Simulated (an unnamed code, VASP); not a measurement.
# Cross-check of Al8SnP6 between VASP and the unnamed code, part 2 of 2

One calculation is typed for both programs; each brings its own data sets and cutoff. How far apart do they land?  The structure shown is the end of the VASP relaxation below.

VASP 6.6.1 and the unnamed code.

So far: The starting structure; VASP: relaxation, PBE.

### 3. The unnamed code: single point, PBE

Level of this step: the unnamed code beside VASP: Kohn-Sham DFT, plane waves, PBE (unnamed code).

The unnamed code runs on its default PAW (the set named soft_2) files.

The same cell, functional, mesh and smearing now go to the unnamed code, which takes its cutoff from its data sets.

The input, input.yaml:

```yaml
crystal:
  lattice:
    - [0.0, 5.50549106, 5.50549106]
    - [5.50549106, 0.0, 5.50549106]
    - [5.50549106, 5.50549106, 0.0]
  atoms:
    - { symbol: Sn, position: [0.39031599, 0.39219999, 0.36054373], spin: 0.6 }
    - { symbol: P, position: [0.37434073, 0.87336817, 0.36416348] }
    - { symbol: P, position: [0.37405226, 0.87254616, 0.88879514] }
    - { symbol: P, position: [0.87352164, 0.37403336, 0.3641355] }
    - { symbol: P, position: [0.87268561, 0.37357004, 0.88913728] }
    - { symbol: P, position: [0.87910419, 0.87926085, 0.37106214] }
    - { symbol: P, position: [0.87869705, 0.87780867, 0.87164341] }
    - { symbol: Al, position: [0.00168673, 0.00135425, 0.99429879] }
    - { symbol: Al, position: [0.00201658, 0.0017731, 0.50242881] }
    - { symbol: Al, position: [0.02585585, 0.50190999, 0.98591977], spin: 0.6 }
    - { symbol: Al, position: [0.93098039, 0.5159846, 0.52679582] }
    - { symbol: Al, position: [0.50277183, 0.02498447, 0.98591929] }
    - { symbol: Al, position: [0.51546626, 0.93294667, 0.52607473] }
    - { symbol: Al, position: [0.49631488, 0.49613219, 0.92880464] }
    - { symbol: Al, position: [0.49761834, 0.49743976, 0.57939043], spin: 0.6 }
total_charge: 1
hamiltonian:
  xc: pbe
  pseudopotentials: { kind: paw }
magnetization:
  spin_polarized: true
kpoints:
  mp_grid: { grid: [2, 2, 2] }
scf:
  occupations: { method: gaussian, width: 0.05 }
  n_extra_bands: 9
output:
  forces: true
  eigenvalues: true
  write_density: true
  write_potential: true
  elf: true
  volumetric_format: npy
```

On the command line:

```
$ dft run input.yaml --threads 4 --pin off --max-ram 9216MiB --backend cpu --events-out ev --progress --plain --runs-dir out
```

Numbers of over 12 decimals in the logs are rounded to 6 here.

Log:

```text
Warning: the band count 43 (scf.n_extra_bands) hosts the net moment |M| = 1.8000 μB (N_el = 67) but caps the reachable moment at 2·n_bands − N_el = 19.0000 μB, below the 50 bands that the automatic rule leaves for it — a moment growing past the seed, or the majority channel's smearing tail, pins there with fewer empty majority states than that count leaves; raise or omit scf.n_extra_bands unless the cap is intended
scf.n_extra_bands = 9 over 34 filled bands (N_el = 67.0): the run solves 43 bands
Engine: dft, aarch64-unknown-linux-gnu
Pseudopotentials: kind: paw
Pseudopotential: Sn, paw, valence charge 14, recommended cutoff 420 eV (normal), Sn.paw
Pseudopotential: P, paw, valence charge 5, recommended cutoff 420 eV (normal), P.paw
Pseudopotential: Al, paw, valence charge 3, recommended cutoff 420 eV (normal), Al.paw
Functional definition: PBE
  parameter kappa = 0.804
  parameter beta = 0.066725
  exchange = pbe_x(kappa = kappa, mu = beta*pi^2/3)
  correlation = pbe_c(beta = beta)
Crystal: 15 atoms, lattice volume = 333.748 Å³
Basis set: ecut = 420 eV, 6423 PW (Γ), exchange–correlation on 108×108×108 points (8 copies of the dense FFT grid, shifted against one another)
Bands: 43, of which v1, the nominal top of the filled ones, is band 34 counted from 1 (33 counted from 0)
Symmetry: 1 space group operations
Space group: P1 (ITA 1), of the structure as read, at distance tolerance 6.9e-5 Å
Magnetic group: BNS 1.1 (UNI 1), of the structure as read, at distance tolerance 6.9e-5 Å
k-points: 8
Non-local potential: Sn, projectors of the file, l = 0: 2, l = 1: 2, l = 2: 2, l = 3: 2
Non-local potential: P, projectors of the file, l = 0: 2, l = 1: 2, l = 2: 2
Non-local potential: Al, projectors of the file, l = 0: 2, l = 1: 2, l = 2: 1
PAW form: soft (Blöchl's): semilocal exchange-correlation on the pseudo side does not see the compensation charge
PAW one-centre angular grid: Sn, 590 points (default); XC on 64 Gauss nodes
PAW one-centre angular grid: P, 110 points (default); XC on 64 Gauss nodes
PAW one-centre angular grid: Al, 110 points (default); XC on 64 Gauss nodes
Initial density: superposition of atomic densities (chi_scale 0.1, normalization cell)
Starting moments: Σ|m| = 1.8 μB on 3 of 15 sites
Initial wavefunctions: pseudopotential atomic-orbital guess
Functional: x = pbe(κ = 0.804, μ = 0.219515), c = pbe(β = 0.066725)
SCF iter   1: F=—  HF=-14870.344670 eV  |F-HF|=—  |Δ(HF+E_count)|=         —  Δρ=2.47e-2 (↑2.21e-2 ↓2.47e-2)  dr2=1.05e1  dr2_m=2.49e-1  M=0.446 μB ∫|m|=0.551 μB  β_m=0.30  ethr=3.10e-3  ⟨swp⟩=11.4  Hψ=4033  notcnv=0
preconditioner: auto → Kerker (q_TF=auto, 2.088 Å⁻¹)  [metal: Δε(μ)=0.031 eV  Ē_g=7.248 eV  σ=0.050 eV  W_gap=0.31  n_scr=58 (ndim 8)  ℏωp=15.3 eV  f_vac=0.000  D(μ)=5.46/eV (n_scr^D=26)]
spin=Collinear: Kerker preconditioning applied to the charge; magnetization (m = ρ↑ − ρ↓) channel mixes plain (no charge-response kernel on spin).
SCF iter   2: F=—  HF=-14868.987471 eV  |F-HF|=—  |Δ(HF+E_count)|=    1.36e0  Δρ=1.79e-2 (↑1.62e-2 ↓1.79e-2)  dr2=5.42e0  dr2_m=1.31e-1  M=0.238 μB ∫|m|=0.410 μB  β_m=0.30  ethr=3.10e-3  ⟨swp⟩=3.1  Hψ=1365  notcnv=0  defer=23
SCF iter   3: F=—  HF=-14867.609424 eV  |F-HF|=—  |Δ(HF+E_count)|=    1.38e0  Δρ=6.46e-3 (↑6.46e-3 ↓6.01e-3)  dr2=2.21e-1  dr2_m=6.74e-2  M=0.150 μB ∫|m|=0.305 μB  β_m=0.30  ethr=3.10e-3  ⟨swp⟩=3.4  Hψ=1367  notcnv=0  defer=23
SCF iter   4: F=—  HF=-14867.604033 eV  |F-HF|=—  |Δ(HF+E_count)|=   5.39e-3  Δρ=4.39e-3 (↑4.39e-3 ↓4.09e-3)  dr2=9.64e-2  dr2_m=3.43e-2  M=0.131 μB ∫|m|=0.255 μB  β_m=0.30  ethr=3.30e-4  ⟨swp⟩=2.2  Hψ=1166  notcnv=0  defer=36
SCF iter   5: F=—  HF=-14867.620254 eV  |F-HF|=—  |Δ(HF+E_count)|=   1.62e-2  Δρ=2.59e-3 (↑2.41e-3 ↓2.59e-3)  dr2=8.09e-3  dr2_m=1.74e-2  M=0.130 μB ∫|m|=0.222 μB  β_m=0.30  ethr=1.44e-4  ⟨swp⟩=2.1  Hψ=1235  notcnv=0  defer=36
SCF iter   6: F=—  HF=-14867.628546 eV  |F-HF|=—  |Δ(HF+E_count)|=   8.29e-3  Δρ=1.77e-3 (↑1.73e-3 ↓1.77e-3)  dr2=2.70e-3  dr2_m=8.98e-3  M=0.116 μB ∫|m|=0.190 μB  β_m=0.30  ethr=1.21e-5  ⟨swp⟩=2.4  Hψ=1111  notcnv=0  defer=36
SCF iter   7: F=—  HF=-14867.633518 eV  |F-HF|=—  |Δ(HF+E_count)|=   4.97e-3  Δρ=1.30e-3 (↑1.30e-3 ↓1.20e-3)  dr2=5.26e-4  dr2_m=4.73e-3  M=0.105 μB ∫|m|=0.164 μB  β_m=0.30  ethr=4.03e-6  ⟨swp⟩=2.0  Hψ=1155  notcnv=0  defer=36
Mixer restart at iter 7: flushing history
spin-set hold released at iteration 7 (site moments contracting): the magnetisation degrees of freedom join the quasi-Newton model from the next iteration; the mixer history was flushed
SCF iter   8: F=—  HF=-14867.635475 eV  |F-HF|=—  |Δ(HF+E_count)|=   1.96e-3  Δρ=9.36e-4 (↑9.36e-4 ↓8.86e-4)  dr2=3.29e-4  dr2_m=2.50e-3  M=0.095 μB ∫|m|=0.141 μB  β_m=0.65  ethr=7.85e-7  ⟨swp⟩=2.2  Hψ=1093  notcnv=0  defer=36
SCF iter   9: F=—  HF=-14867.638516 eV  |F-HF|=—  |Δ(HF+E_count)|=   3.04e-3  Δρ=1.24e-4 (↑1.17e-4 ↓1.24e-4)  dr2=6.34e-5  dr2_m=4.01e-5  M=0.057 μB ∫|m|=0.069 μB  β_m=0.82  ethr=4.90e-7  ⟨swp⟩=3.1  Hψ=1387  notcnv=0  defer=36
SCF iter  10: F=—  HF=-14867.638713 eV  |F-HF|=—  |Δ(HF+E_count)|=   1.97e-4  Δρ=6.41e-5 (↑5.71e-5 ↓6.41e-5)  dr2=1.78e-5  dr2_m=1.04e-5  M=0.038 μB ∫|m|=0.043 μB  β_m=0.91  ethr=9.46e-8  ⟨swp⟩=2.9  Hψ=1342  notcnv=0  defer=36
SCF iter  11: F=—  HF=-14867.638797 eV  |F-HF|=—  |Δ(HF+E_count)|=   8.43e-5  Δρ=3.02e-5 (↑3.02e-5 ↓2.81e-5)  dr2=8.42e-7  dr2_m=2.52e-6  M=0.018 μB ∫|m|=0.020 μB  β_m=0.96  ethr=2.65e-8  ⟨swp⟩=3.1  Hψ=1552  notcnv=0  defer=36
SCF iter  12: F=—  HF=-14867.638818 eV  |F-HF|=—  |Δ(HF+E_count)|=   2.05e-5  Δρ=1.26e-5 (↑1.19e-5 ↓1.26e-5)  dr2=2.07e-7  dr2_m=4.28e-7  M=0.008 μB ∫|m|=0.009 μB  β_m=0.98  ethr=1.26e-9  ⟨swp⟩=3.8  Hψ=1593  notcnv=0  defer=36
SCF iter  13: F=—  HF=-14867.638822 eV  |F-HF|=—  |Δ(HF+E_count)|=   4.20e-6  Δρ=4.85e-6 (↑4.85e-6 ↓4.25e-6)  dr2=1.84e-7  dr2_m=5.27e-8  M=0.003 μB ∫|m|=0.003 μB  β_m=0.99  ethr=1.49e-10  ⟨swp⟩=23.1  Hψ=6616  notcnv=0
SCF iter  14: F=—  HF=-14867.638823 eV  |F-HF|=—  |Δ(HF+E_count)|=   4.75e-7  Δρ=1.83e-6 (↑1.83e-6 ↓1.71e-6)  dr2=3.07e-8  dr2_m=8.20e-9  M=0.001 μB ∫|m|=0.001 μB  β_m=0.99  ethr=1.49e-10  ⟨swp⟩=8.1  Hψ=5002  notcnv=0
SCF iter  15: F=—  HF=-14867.638823 eV  |F-HF|=—  |Δ(HF+E_count)|=   8.32e-8  Δρ=4.47e-7 (↑4.41e-7 ↓4.47e-7)  dr2=3.06e-9  dr2_m=3.93e-10  M=0.000 μB ∫|m|=0.000 μB  β_m=1.00  ethr=4.58e-11  ⟨swp⟩=11.6  Hψ=4857  notcnv=0
SCF iter  16: F=-14867.638823 eV  HF=-14867.638823 eV  |F-HF|=5.28e-11  |Δ(HF+E_count)|=   3.42e-9  Δρ=1.41e-7 (↑1.41e-7 ↓1.41e-7)  dr2=3.24e-10  dr2_m=3.24e-11  M=0.000 μB ∫|m|=0.000 μB  ethr=4.57e-12  ⟨swp⟩=9.1  Hψ=4077  notcnv=0
SCF 1 converged in 16 iterations: F = -14867.638823 eV  dr2 = 3.24e-10
  greatest PAW one-centre occupation: 0.991 electrons in one spin orbital (limit 2), on the Sn atom at site 0 (counted from 0), in its partial waves of l = 2
WARN: the starting moments were not kept: the SCF closed with an absolute magnetisation of 4.3e-5 μB, where they sum to 1.8 μB in size (3 sites). That is at most 0.1 of that sum. Measured as dr2_m measures the in/out step, that magnetisation stands 5.2e-11 eV from none, at or under the dr2_threshold of 1.0e-7 eV: it is no larger than a step whose dr2_m would equal this threshold. The system may hold no moment; this S [...]
SCF converged after 16 iterations
Magnetization: 0.0000 μB (33.5000 up, 33.5000 down)
Absolute magnetization: 0.0000 μB (∫|ρ↑−ρ↓|, with the PAW one-centre terms)
Spin contamination: 0.0000 ħ² per cell (⟨S²⟩ above its minimum at these occupations)
Per-site moments (μB) at R_I (Å): [(4.979514769669726e-6, 1.150352), (7.095585378071696e-7, 0.966639), (4.4191587134998145e-7, 0.966458), (6.592129689288357e-7, 0.966196), (3.3498060345030285e-7, 0.966440), (2.088399301008935e-6, 0.971893), (2.667405441205844e-7, 0.968145), (-3.181030112648134e-8, 0.968145), (-2.2694783144768296e-8, 0.968213), (9.29176042989172e-7, 0.987608), (6.156507900489215e-7, 0.966196), (-1.332790012536656e-6, 0.987679), (7.178185008071121e-7, 0.966458), (4.4381962539661887e-7, 1.025969), (-2.688038411871198e-7, 1.026345)]
Free energy (F): -14867.638823 eV
Harris-Foulkes:  -14867.638823 eV  (|F-HF|=5.28e-11)
Internal energy: -14867.634705 eV  (E = F + TS)
E sigma→0 (E₀):  -14867.636764 eV
Entropy (-TS):   -0.004117 eV (-0.274 meV/atom)
Fermi energy:    5.564917 eV
--- Per-component energies (eV) ---
  E_band       = -125.969362
  E_kinetic    = 768.283556
  E_local      = -1963.366245  (includes V_loc(G=0)·N_el)
  E_nonlocal   = 252.737188
  E_hartree    = 958.200694
  E_xc         = -1054.339701
  E_vxc        = -672.170029  (∫ρ·V_xc dr)
  E_paw        = -11289.686925  (= ΣΔE_a)
  E_vpaw       = -427.855171  (= ΣTr[D̂ρ^β])
  E_aug_tail   = 0.000002  (compensation charges beyond the density's cutoff)
  E_ewald      = -2539.463275
  E_smearing   = -0.004117  (= −TS)
  E_closure    = -0.000000  (closes the sum)
  E_deformation_potential = 11.672538  (in the stress; not in F)
  Σ components = -14867.638823   (vs F -14867.638823, Δ=0.00e0)
--- Forces (eV/Å), atoms counted from 1 ---
  atom   1  Sn    -0.00273235     0.00207716     0.01748196
  atom   2  P     -0.00923480    -0.00090953    -0.00502769
  atom   3  P      0.01077006     0.01094964     0.00049033
  atom   4  P     -0.00024226    -0.01310171    -0.00833119
  atom   5  P      0.01481314     0.00294201     0.00586593
  atom   6  P     -0.00033042     0.00096095     0.00742261
  atom   7  P      0.00213639    -0.00489348     0.00363969
  atom   8  Al     0.01064651     0.01647934     0.00266680
  atom   9  Al    -0.01288329    -0.01020194    -0.00130102
  atom  10  Al     0.02281207    -0.02540204    -0.02561263
  atom  11  Al    -0.02256891     0.02670200     0.03219045
  atom  12  Al    -0.02334102     0.02269260    -0.02819003
  atom  13  Al     0.01608560    -0.02092284     0.02681372
  atom  14  Al     0.00950706     0.00895229    -0.00595405
  atom  15  Al    -0.01543786    -0.01632480    -0.02215507
  max |Σ_I F_I| component: 3.44e-7 eV/Å
--- Band table (eV; the first three rows and the last of 16) ---
  k-point 0 ↑: bands = [... 30 lower, 4.4837, 5.2769, 5.3736, 6.3214, 6.5143, 6.8213, 6.9907, 7.0782, ... 5 higher]
  k-point 1 ↑: bands = [... 30 lower, 3.9919, 4.0609, 5.0203, 6.0775, 6.1225, 6.5620, 7.1339, 7.3973, ... 5 higher]
  k-point 2 ↑: bands = [... 30 lower, 4.3336, 4.3373, 4.7758, 4.8060, 5.8993, 6.4054, 7.2387, 7.5186, ... 5 higher]
  k-point 7 ↓: bands = [... 30 lower, 3.9922, 4.0510, 5.0291, 6.0813, 6.1202, 6.5512, 7.1329, 7.4043, ... 5 higher]
```

Run time: 7.9 s. Hardware: 4 threads of Arm Neoverse V2, shared host; peak memory 0.88 GiB; 30 s of CPU time.

In the SCF lines HF is the Harris–Foulkes energy and dr2 the Hartree energy of the density residual, in eV; the loop may stop once dr2 is under the threshold and the program's other checks hold. Hψ counts applications of the Hamiltonian.

### 4. Comparison

Known differences besides the PAW data sets themselves: the data sets hold 67 valence electrons in the unnamed code (default PAW (the set named soft_2) files) and 57 in VASP; the cutoff is 420 eV in the unnamed code and 280 eV in VASP (PREC = Normal, projectors in real space); VASP leaves aspherical gradient terms in its spheres out (LASPH is not set), the unnamed code keeps them. Total energies have different zeros and are not compared.

At this near-relaxed geometry the largest component of a force difference is 16 meV/Å.

### 5. What came out

```json
{"r.m.s. force difference (single point, PBE)": "4.8 meV/Å"}
```

The r.m.s. force difference is 4.8 meV/Å (single point, PBE), within the 12 meV/Å picked in this series as the mark of a large difference. Differences of this kind measure data sets and numerical settings, not the functional's error against experiment.

[Lines on the potential files, build, host, timing and source positions are cut from VASP's logs without a mark.]

[Logs are printed without paths, hosts, clocks, repeated set-up lines and the standing remarks that a program may print on its own settings, such as how far it seeks lower states.]

[Hosts, paths, dates, database ids (printed as entryN), source tags and the programs' standing remarks are cut or masked in the printed files.]
